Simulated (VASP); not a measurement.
**CaP2Ru2: structure and properties in VASP**

Aim: relax CaP2Ru2 with rev-vdW-DF2, compute its properties on that cell and hold them against experiment. The steps: full relaxation (rev-vdW-DF2), second relaxation, density, ELF and potential (rev-vdW-DF2), band structure (rev-vdW-DF2), total and projected DOS (rev-vdW-DF2) and optical spectrum (rev-vdW-DF2). The start is a computed cell from the Materials Project.

Main program and level: VASP 6.6.1; rev-vdW-DF2; plane waves and PAW (Ca_sv, P, Ru_pv).

The experiments to compare with:

“Construction of A-B hetero-layer intermetallic crystals: case studies of the 1144-phase TM-phosphides itAB(TM)4P4 (TM=Fe, Ru, Co, Ni” (2021, arxiv:2103.15344) reports for CaRu2P2, 122-type tetragonal, by powder XRD, GSAS refinement (polycrystalline precursor, almost phase pure): lattice constant a 4.044 ± 0.004 Å [precursor powder described as almost phase pure].

**1. The starting structure**

Before any relaxation, the start is as follows. Symmetry: I4/mmm, No. 139, tetragonal system. Conventional cell: a = 4.047 Å, b = 4.047 Å, c = 9.927 Å, α = 90.00°, β = 90.00°, γ = 90.00°. Nearest to Ca lie 10 P at 3.16 to 3.62 Å and 8 Ru at 3.20 Å. P has 4 Ru at 2.32 Å and 5 P at 2.69 to 3.65 Å and 5 Ca at 3.16 to 3.62 Å nearest. Ru has 4 P at 2.32 Å and 4 Ru at 2.86 Å and 4 Ca at 3.20 Å nearest. Farther neighbours are not listed.

As a file:

```cif
data_structure
_symmetry_space_group_name_H-M 'I4/mmm'
_symmetry_Int_Tables_number 139
_cell_length_a 4.0466
_cell_length_b 4.0466
_cell_length_c 9.9273
_cell_angle_alpha 90.000
_cell_angle_beta 90.000
_cell_angle_gamma 90.000
_cell_volume 162.56
loop_
_atom_site_label
_atom_site_type_symbol
_atom_site_symmetry_multiplicity
_atom_site_Wyckoff_symbol
_atom_site_fract_x
_atom_site_fract_y
_atom_site_fract_z
_atom_site_occupancy
Ca1 Ca 2 a 0.00000 0.00000 0.00000 1
P1 P 4 e 0.00000 0.00000 0.63571 1
Ru1 Ru 4 d 0.50000 0.00000 0.75000 1
```

**2. Full relaxation (rev-vdW-DF2)**

The start need not lie at this functional's minimum. ISIF = 3 frees volume, shape and positions, and EDIFFG sets the threshold on forces and stress at which the search stops. rev-vdW-DF2 revises the exchange of vdW-DF2 for solids. LUSE_VDW switches on a nonlocal correlation term for dispersion.

File INCAR:

```
SYSTEM = CaP2Ru2
PREC = Accurate
ENCUT = 400
EDIFF = 1E-06
NELM = 100
ISMEAR = 0
SIGMA = 0.05
LREAL = .FALSE.
ALGO = Normal
GGA = MK
AGGAC = 0
LUSE_VDW = .TRUE.
PARAM1 = 0.1234
PARAM2 = 0.711357
ZAB_VDW = -1.8867
LASPH = .TRUE.
NBANDS = 30
LORBIT = 11
LWAVE = .FALSE.
LCHARG = .FALSE.
KPAR = 4
IBRION = 2
NSW = 60
ISIF = 3
EDIFFG = -0.01
```

File POSCAR:

```
CaP2Ru2
1.0
   -4.0465953712      0.0000000000      0.0000000000
    0.0000000000      4.0465953712      0.0000000000
    2.0232976856     -2.0232976856     -4.9636705479
Ca P Ru
1 2 2
Direct
    0.0000000000      0.0000000000      0.0000000000
    0.3642886000      0.3642886000      0.7285772000
    0.6357114000      0.6357114000      0.2714228000
    0.7500000000      0.2500000000      0.5000000000
    0.2500000000      0.7500000000      0.5000000000
```

File KPOINTS:

```
Automatic mesh
0
Gamma
7 7 7
0 0 0
```

Potentials, in the order of the species: Ca_sv, P and Ru_pv (PBE family, release 64).

Command:

```
> mpirun -np 4 vasp_std
```

Log:

```text
[banner, memory and clock lines left out]
running    4 mpi-ranks, on    1 nodes
 distrk:  each k-point on    1 cores,    4 groups
 distr:  one band on    1 cores,    1 groups

 POSCAR found type information on POSCAR CaP Ru
 POSCAR found :  3 types and       5 ions
|                                                                             |
|               ----> ADVICE to this user running VASP <----                  |
|                                                                             |
|     You have switched on vdW-DFT.                                           |
|     This routine was written and supplied by Jiri Klimes. We recommend      |
|     that you carefully read and cite the following publications:            |
|       J. Klimes, D.R. Bowler, A. Michelides                                 |
|          J. Phys.: Cond Matt. 22 022201 (2010)                              |
|       J. Klimes, D.R. Bowler, A. Michelides                                 |
|          Phys. Rev. B. 83, 195131 (2011)                                    |
|     and references therein.                                                 |
|                                                                             |

|                                                                             |
|               ----> ADVICE to this user running VASP <----                  |
|                                                                             |
|     You enforced a specific xc type in the INCAR file but a different       |
|     [... a line on the potential file left out ...]
|     I HOPE YOU KNOW WHAT YOU ARE DOING!                                     |
|                                                                             |

 LDA part: xc-table for (Slater+PW92), standard interpolation
 POSCAR, INCAR and KPOINTS ok, starting setup
 FFT: planning ... GRIDC
 FFT: planning ... GRID_SOFT
 FFT: planning ... GRID
 WAVECAR not read
 entering main loop
       N       E                     dE             d eps       ncg     rms          rms(c)
DAV:   1     0.424236911841E+03    0.42424E+03   -0.23276E+04  2488   0.133E+03
DAV:   2    -0.780415177158E+01   -0.43204E+03   -0.41658E+03  2604   0.414E+02
DAV:   3    -0.267486346266E+02   -0.18944E+02   -0.18376E+02  3324   0.812E+01
DAV:   4    -0.274065158985E+02   -0.65788E+00   -0.65594E+00  3796   0.123E+01
DAV:   5    -0.274154117176E+02   -0.88958E-02   -0.88916E-02  3120   0.148E+00    0.235E+01
DAV:   6    -0.264743623629E+02    0.94105E+00   -0.91193E+00  2862   0.194E+01    0.705E+00
DAV:   7    -0.261956073992E+02    0.27875E+00   -0.23964E+00  2858   0.101E+01    0.640E+00
DAV:   8    -0.261248561102E+02    0.70751E-01   -0.29981E-01  2838   0.375E+00    0.951E-01
DAV:   9    -0.261221584454E+02    0.26977E-02   -0.36188E-02  3430   0.973E-01    0.292E-01
DAV:  10    -0.261217163046E+02    0.44214E-03   -0.38501E-03  3082   0.374E-01    0.123E-01
DAV:  11    -0.261217600636E+02   -0.43759E-04   -0.38467E-04  3478   0.936E-02    0.557E-02
DAV:  12    -0.261217795963E+02   -0.19533E-04   -0.40283E-05  3128   0.355E-02    0.195E-02
DAV:  13    -0.261217786452E+02    0.95108E-06   -0.87531E-06  2852   0.171E-02
   1 F= -.26121779E+02 E0= -.26120724E+02  d E =-.261218E+02
 curvature:   0.00 expect dE= 0.000E+00 dE for cont linesearch  0.000E+00
 trial: gam= 0.00000 g(F)=  0.184E-01 g(S)=  0.461E-02 ort = 0.000E+00 (trialstep = 0.100E+01)
 search vector abs. value=  0.230E-01
 bond charge predicted
       N       E                     dE             d eps       ncg     rms          rms(c)
DAV:   1    -0.261543733630E+02   -0.32594E-01   -0.16180E+00  2412   0.838E+00    0.155E+00
DAV:   2    -0.261390163081E+02    0.15357E-01   -0.10733E-01  3038   0.217E+00    0.507E-01
DAV:   3    -0.261344684984E+02    0.45478E-02   -0.13604E-02  3118   0.735E-01    0.364E-01
DAV:   4    -0.261334324661E+02    0.10360E-02   -0.59251E-03  3292   0.511E-01    0.661E-02
DAV:   5    -0.261334416378E+02   -0.91716E-05   -0.48032E-04  3386   0.108E-01    0.499E-02
DAV:   6    -0.261334416888E+02   -0.51048E-07   -0.38879E-05  3760   0.304E-02    0.247E-02
DAV:   7    -0.261334416453E+02    0.43558E-07   -0.11946E-05  3526   0.194E-02    0.551E-03
DAV:   8    -0.261334413546E+02    0.29068E-06   -0.10249E-06  2008   0.570E-03
   2 F= -.26133441E+02 E0= -.26132424E+02  d E =-.116627E-01
[... from here on, the cycles between the ionic steps are left out ...]
   3 F= -.26133451E+02 E0= -.26132436E+02  d E =-.116720E-01
   4 F= -.26142226E+02 E0= -.26141302E+02  d E =-.877497E-02
   5 F= -.26147749E+02 E0= -.26146962E+02  d E =-.142979E-01
   6 F= -.26148076E+02 E0= -.26147271E+02  d E =-.146249E-01
   7 F= -.26148080E+02 E0= -.26147278E+02  d E =-.146294E-01
   8 F= -.26148399E+02 E0= -.26147581E+02  d E =-.318898E-03
   9 F= -.26148499E+02 E0= -.26147665E+02  d E =-.418898E-03
 curvature:  -0.51 expect dE=-0.689E-04 dE for cont linesearch -0.787E-08
 trial: gam= 0.16786 g(F)=  0.132E-04 g(S)=  0.123E-03 ort =-0.363E-05 (trialstep = 0.609E+00)
 search vector abs. value=  0.159E-03
 bond charge predicted
       N       E                     dE             d eps       ncg     rms          rms(c)
DAV:   1    -0.261491726245E+02   -0.67373E-03   -0.16070E-02  2448   0.106E+00    0.234E-01
DAV:   2    -0.261486625072E+02    0.51012E-03   -0.40172E-03  2704   0.464E-01    0.758E-02
DAV:   3    -0.261485278094E+02    0.13470E-03   -0.49227E-04  2778   0.153E-01    0.342E-02
DAV:   4    -0.261485072400E+02    0.20569E-04   -0.12753E-04  3500   0.673E-02    0.113E-02
DAV:   5    -0.261485072206E+02    0.19356E-07   -0.14444E-05  3172   0.176E-02    0.844E-03
DAV:   6    -0.261485068007E+02    0.41993E-06   -0.12630E-06  2136   0.624E-03
  10 F= -.26148507E+02 E0= -.26147663E+02  d E =-.778900E-05
 trial-energy change:   -0.000008  1 .order   -0.000026   -0.000082    0.000031
 step:   0.2986(harm=  0.4415)  dis= 0.00002  next Energy=   -26.148517 (dE=-0.181E-04)
 reached required accuracy - stopping structural energy minimisation
```

Wall time 3.8 min (4 MPI ranks of Intel Xeon 6975P-C (Granite Rapids), shared host); peak memory 1.7 GiB.

Lines that name or quote the potential files are left out of all logs, and their timing lines are given in words.

From OUTCAR (step 2):

```text
ion  position               nearest neighbor table
   1  0.000  0.000  0.000-   4 3.20   5 3.20   4 3.20   5 3.20   4 3.20   5 3.20   4 3.20   5 3.20

  LATTYP: Found a body centered tetragonal cell.
 ALAT       =     4.0465953712
 C/A-ratio  =     2.4532576611

 Subroutine GETGRP returns: Found 16 space group operations
 (whereof 16 operations were pure point group operations)

The static configuration has the point symmetry D_4h.

 Found     40 irreducible k-points:

   k-points           NKPTS =     40   k-points in BZ     NKDIM =     40   number of bands    NBANDS=     30

   dimension x,y,z NGX =    28 NGY =   28 NGZ =   40
   dimension x,y,z NGXF=    56 NGYF=   56 NGZF=   80

   ENCUT  =  400.0 eV  29.40 Ry    5.42 a.u.   6.60  6.60  9.34*2*pi/ulx,y,z

   NELECT =      48.0000    total number of electrons

 k-points in reciprocal lattice and weights: Automatic mesh
   0.00000000  0.00000000  0.00000000       0.003
   0.14285714  0.00000000  0.00000000       0.023
   0.28571429  0.00000000  0.00000000       0.023
   0.42857143  0.00000000 -0.00000000       0.023
   0.14285714  0.14285714  0.00000000       0.023
   0.28571429  0.14285714  0.00000000       0.047
   0.42857143  0.14285714 -0.00000000       0.047
  -0.42857143  0.14285714  0.00000000       0.047
  -0.28571429  0.14285714 -0.00000000       0.047
[...]
0.00000000  0.00000000  0.42857143       0.006
   0.14285714  0.00000000  0.42857143       0.012

 average (electrostatic) potential at core
       1 -40.2388       2 -80.4261       3 -80.4261       4 -70.4581       5 -70.4581

 E-fermi :   9.1052

 k-point     1 :       0.0000    0.0000    0.0000
  band No.  band energies     occupation
    ...
     20       7.7034      2.00000
     21       7.8364      2.00000
     22       8.5209      2.00000
     23       8.7159      2.00000
     24       8.7159      2.00000
     25       9.9276      0.00000
     26      10.2409      0.00000
     27      11.2612      0.00000
     28      11.2612      0.00000
     29      12.0085      0.00000
    ...

 k-point     2 :       0.1429    0.0000    0.0000
  band No.  band energies     occupation
    ...
     20       7.5650      2.00000
     21       7.7517      2.00000
     22       8.2201      2.00000
     23       8.4176      2.00000
     24       8.5541      2.00000
     25       9.7599      0.00000
     26      10.3509      0.00000
     27      11.0196      0.00000
     28      11.5879      0.00000
     29      12.3992      0.00000
    ...

 k-point     3 :       0.2857    0.0000    0.0000
  band No.  band energies     occupation
    ...
     20       7.1432      2.00000
     21       7.4618      2.00000
     22       7.7061      2.00000
     23       7.7285      2.00000
     24       8.3895      2.00000
     25       9.8748      0.00000
     26      10.1554      0.00000
     27      11.2446      0.00000
     28      12.1582      0.00000
     29      12.9052      0.00000
    ...

Total vdW correction in eV:      6.1683617

  Total       -0.0319047     -0.0319047     -0.0196870      0.0000000      0.0000000      0.0000000
  in kB       -0.6399990     -0.6399990     -0.3949155      0.0000000      0.0000000      0.0000000
  external PRESSURE =      -0.5583045 kB  Pullay stress =       0.0000000 kB

  energy-cutoff  :      400.00
  volume of cell :       79.87
      direct lattice vectors                 reciprocal lattice vectors
    -4.054311947 -0.000000000 -0.000000000    -0.246650976  0.000000000 -0.102900760
     0.000000000  4.054311947  0.000000000     0.000000000  0.246650976 -0.102900760
     2.027155974 -2.027155974 -4.859050595     0.000000000  0.000000000 -0.205801520

 POSITION                                       TOTAL-FORCE (eV/Angst)
 -----------------------------------------------------------------------------------
     -4.05431      0.00000     -0.00000         0.000000      0.000000     -0.000000
     -0.00000      0.00000     -3.58687         0.000000     -0.000000     -0.001838
     -2.02716      2.02716     -1.27218        -0.000000      0.000000      0.001838
     -2.02716      0.00000     -2.42953         0.000000      0.000000     -0.000000
      0.00000      2.02716     -2.42953        -0.000000     -0.000000      0.000000
 -----------------------------------------------------------------------------------
    total drift:                               -0.000000      0.000000     -0.000000

  FREE ENERGIE OF THE ION-ELECTRON SYSTEM (eV)
  ---------------------------------------------------
  free  energy   TOTEN  =       -26.1485068007 eV

  energy  without entropy=      -26.1468195174  energy(sigma->0) =      -26.14766316

Total vdW correction in eV:      6.1683629

 reached required accuracy - stopping structural energy minimisation

 total charge
# of ion       s       p       d       tot
------------------------------------------
    1        2.040   5.852   0.305   8.197
    2        1.020   1.420   0.000   2.440
    3        1.020   1.420   0.000   2.440
    4        0.334   6.293   6.251  12.878
    5        0.334   6.293   6.251  12.878
--------------------------------------------------
tot          4.748  21.279  12.806  38.833

[... 3 further parts left out ...]
```

CONTCAR:

```
CaP2Ru2
   1.00000000000000
    -4.0543119472064397   -0.0000000000000000   -0.0000000000000000
     0.0000000000000000    4.0543119472064397    0.0000000000000000
     2.0271559736032199   -2.0271559736032199   -4.8590505949802978
  Ca              P               Ru
     1     2     2
Direct
     1.0000000000000000    0.0000000000000000    0.0000000000000000
     0.3690915039421601    0.3690915039421601    0.7381830078843131
     0.6309084960578399    0.6309084960578399    0.2618169921156870
     0.7500000000000000    0.2500000000000000    0.5000000000000000
     0.2500000000000000    0.7500000000000000    0.5000000000000000
```

The PAW data sets were made with PBE, which is usual practice but a small mismatch for other functionals. The run keeps the 16 symmetry operations of its start, so it cannot find a distortion of lower symmetry.

The steps of the relaxation:

```
step  energy less that of the first step (eV)  largest force (eV/Å)  pressure (GPa)  volume (Å³)
   1                                   0.0000                0.4362            0.32        81.28
   2                                  -0.0117                0.0790           -1.81        81.66
   3                                  -0.0117                0.0686           -1.87        81.67
   4                                  -0.0204                0.0275           -1.27        80.98
   5                                  -0.0260                0.0773            0.23        79.60
   6                                  -0.0263                0.0516           -0.10        79.89
   7                                  -0.0263                0.0550           -0.07        79.85
   8                                  -0.0266                0.0210            0.02        79.82
   9                                  -0.0267                0.0117            0.12        79.80
  10                                  -0.0267                0.0018           -0.06        79.87
```

```
conventional cell, symmetrised  before  after  change
                         a (Å)   4.047  4.054  +0.2 %
                         b (Å)   4.047  4.054  +0.2 %
                         c (Å)   9.927  9.718  -2.1 %
              volume (Å³/atom)   16.26  15.97  -1.7 %
```

The atoms that moved most (Å, as changes of fractional coordinates times the final cell):

```
atom     dx     dy      dz  length
  P2  0.000  0.000  -0.047   0.047
  P3  0.000  0.000   0.047   0.047
```

The relaxed structure:

```xyz
5
Lattice="-4.0543 0.0000 0.0000 0.0000 4.0543 0.0000 2.0272 -2.0272 -4.8591" Properties=species:S:1:pos:R:3 pbc="T T T"
Ca    0.0000    0.0000    0.0000
P     0.0000    0.0000   -3.5869
P    -2.0272    2.0272   -1.2722
Ru   -2.0272    0.0000   -2.4295
Ru    0.0000    2.0272   -2.4295
```

This step gave:

| Item | Value |
| --- | --- |
| electrons | 48 |
| bands | 30 |
| irreducible k-points | 40 |
| symmetry operations | 16 |
| free energy (TOTEN) | -26.15 eV |
| energy at zero smearing | -26.15 eV |
| Fermi energy | 9.105 eV |
| pressure | -0.05583 GPa |
| metallic | yes |
| SCF cycles over all ionic steps | 72 |

It ends with a largest force of 0.002 eV/Å and a pressure of -0.06 GPa.

[end of part 1 of 4]

[Lines on the potential files, build, host, timing and source positions are cut from VASP's logs without a mark.]

[Logs are printed without paths, hosts, clocks, repeated set-up lines and the standing remarks that a program may print on its own settings, such as how far it seeks lower states.]

[Hosts, paths, dates, database ids (printed as entryN), source tags and the programs' standing remarks are cut or masked in the printed files.]

[A measured line is paired with the nearest computed mode of its activity, which favours agreement.]

[In band tables of VASP the shares of atoms and orbitals are scaled to a sum of 1 inside the atoms' spheres.]
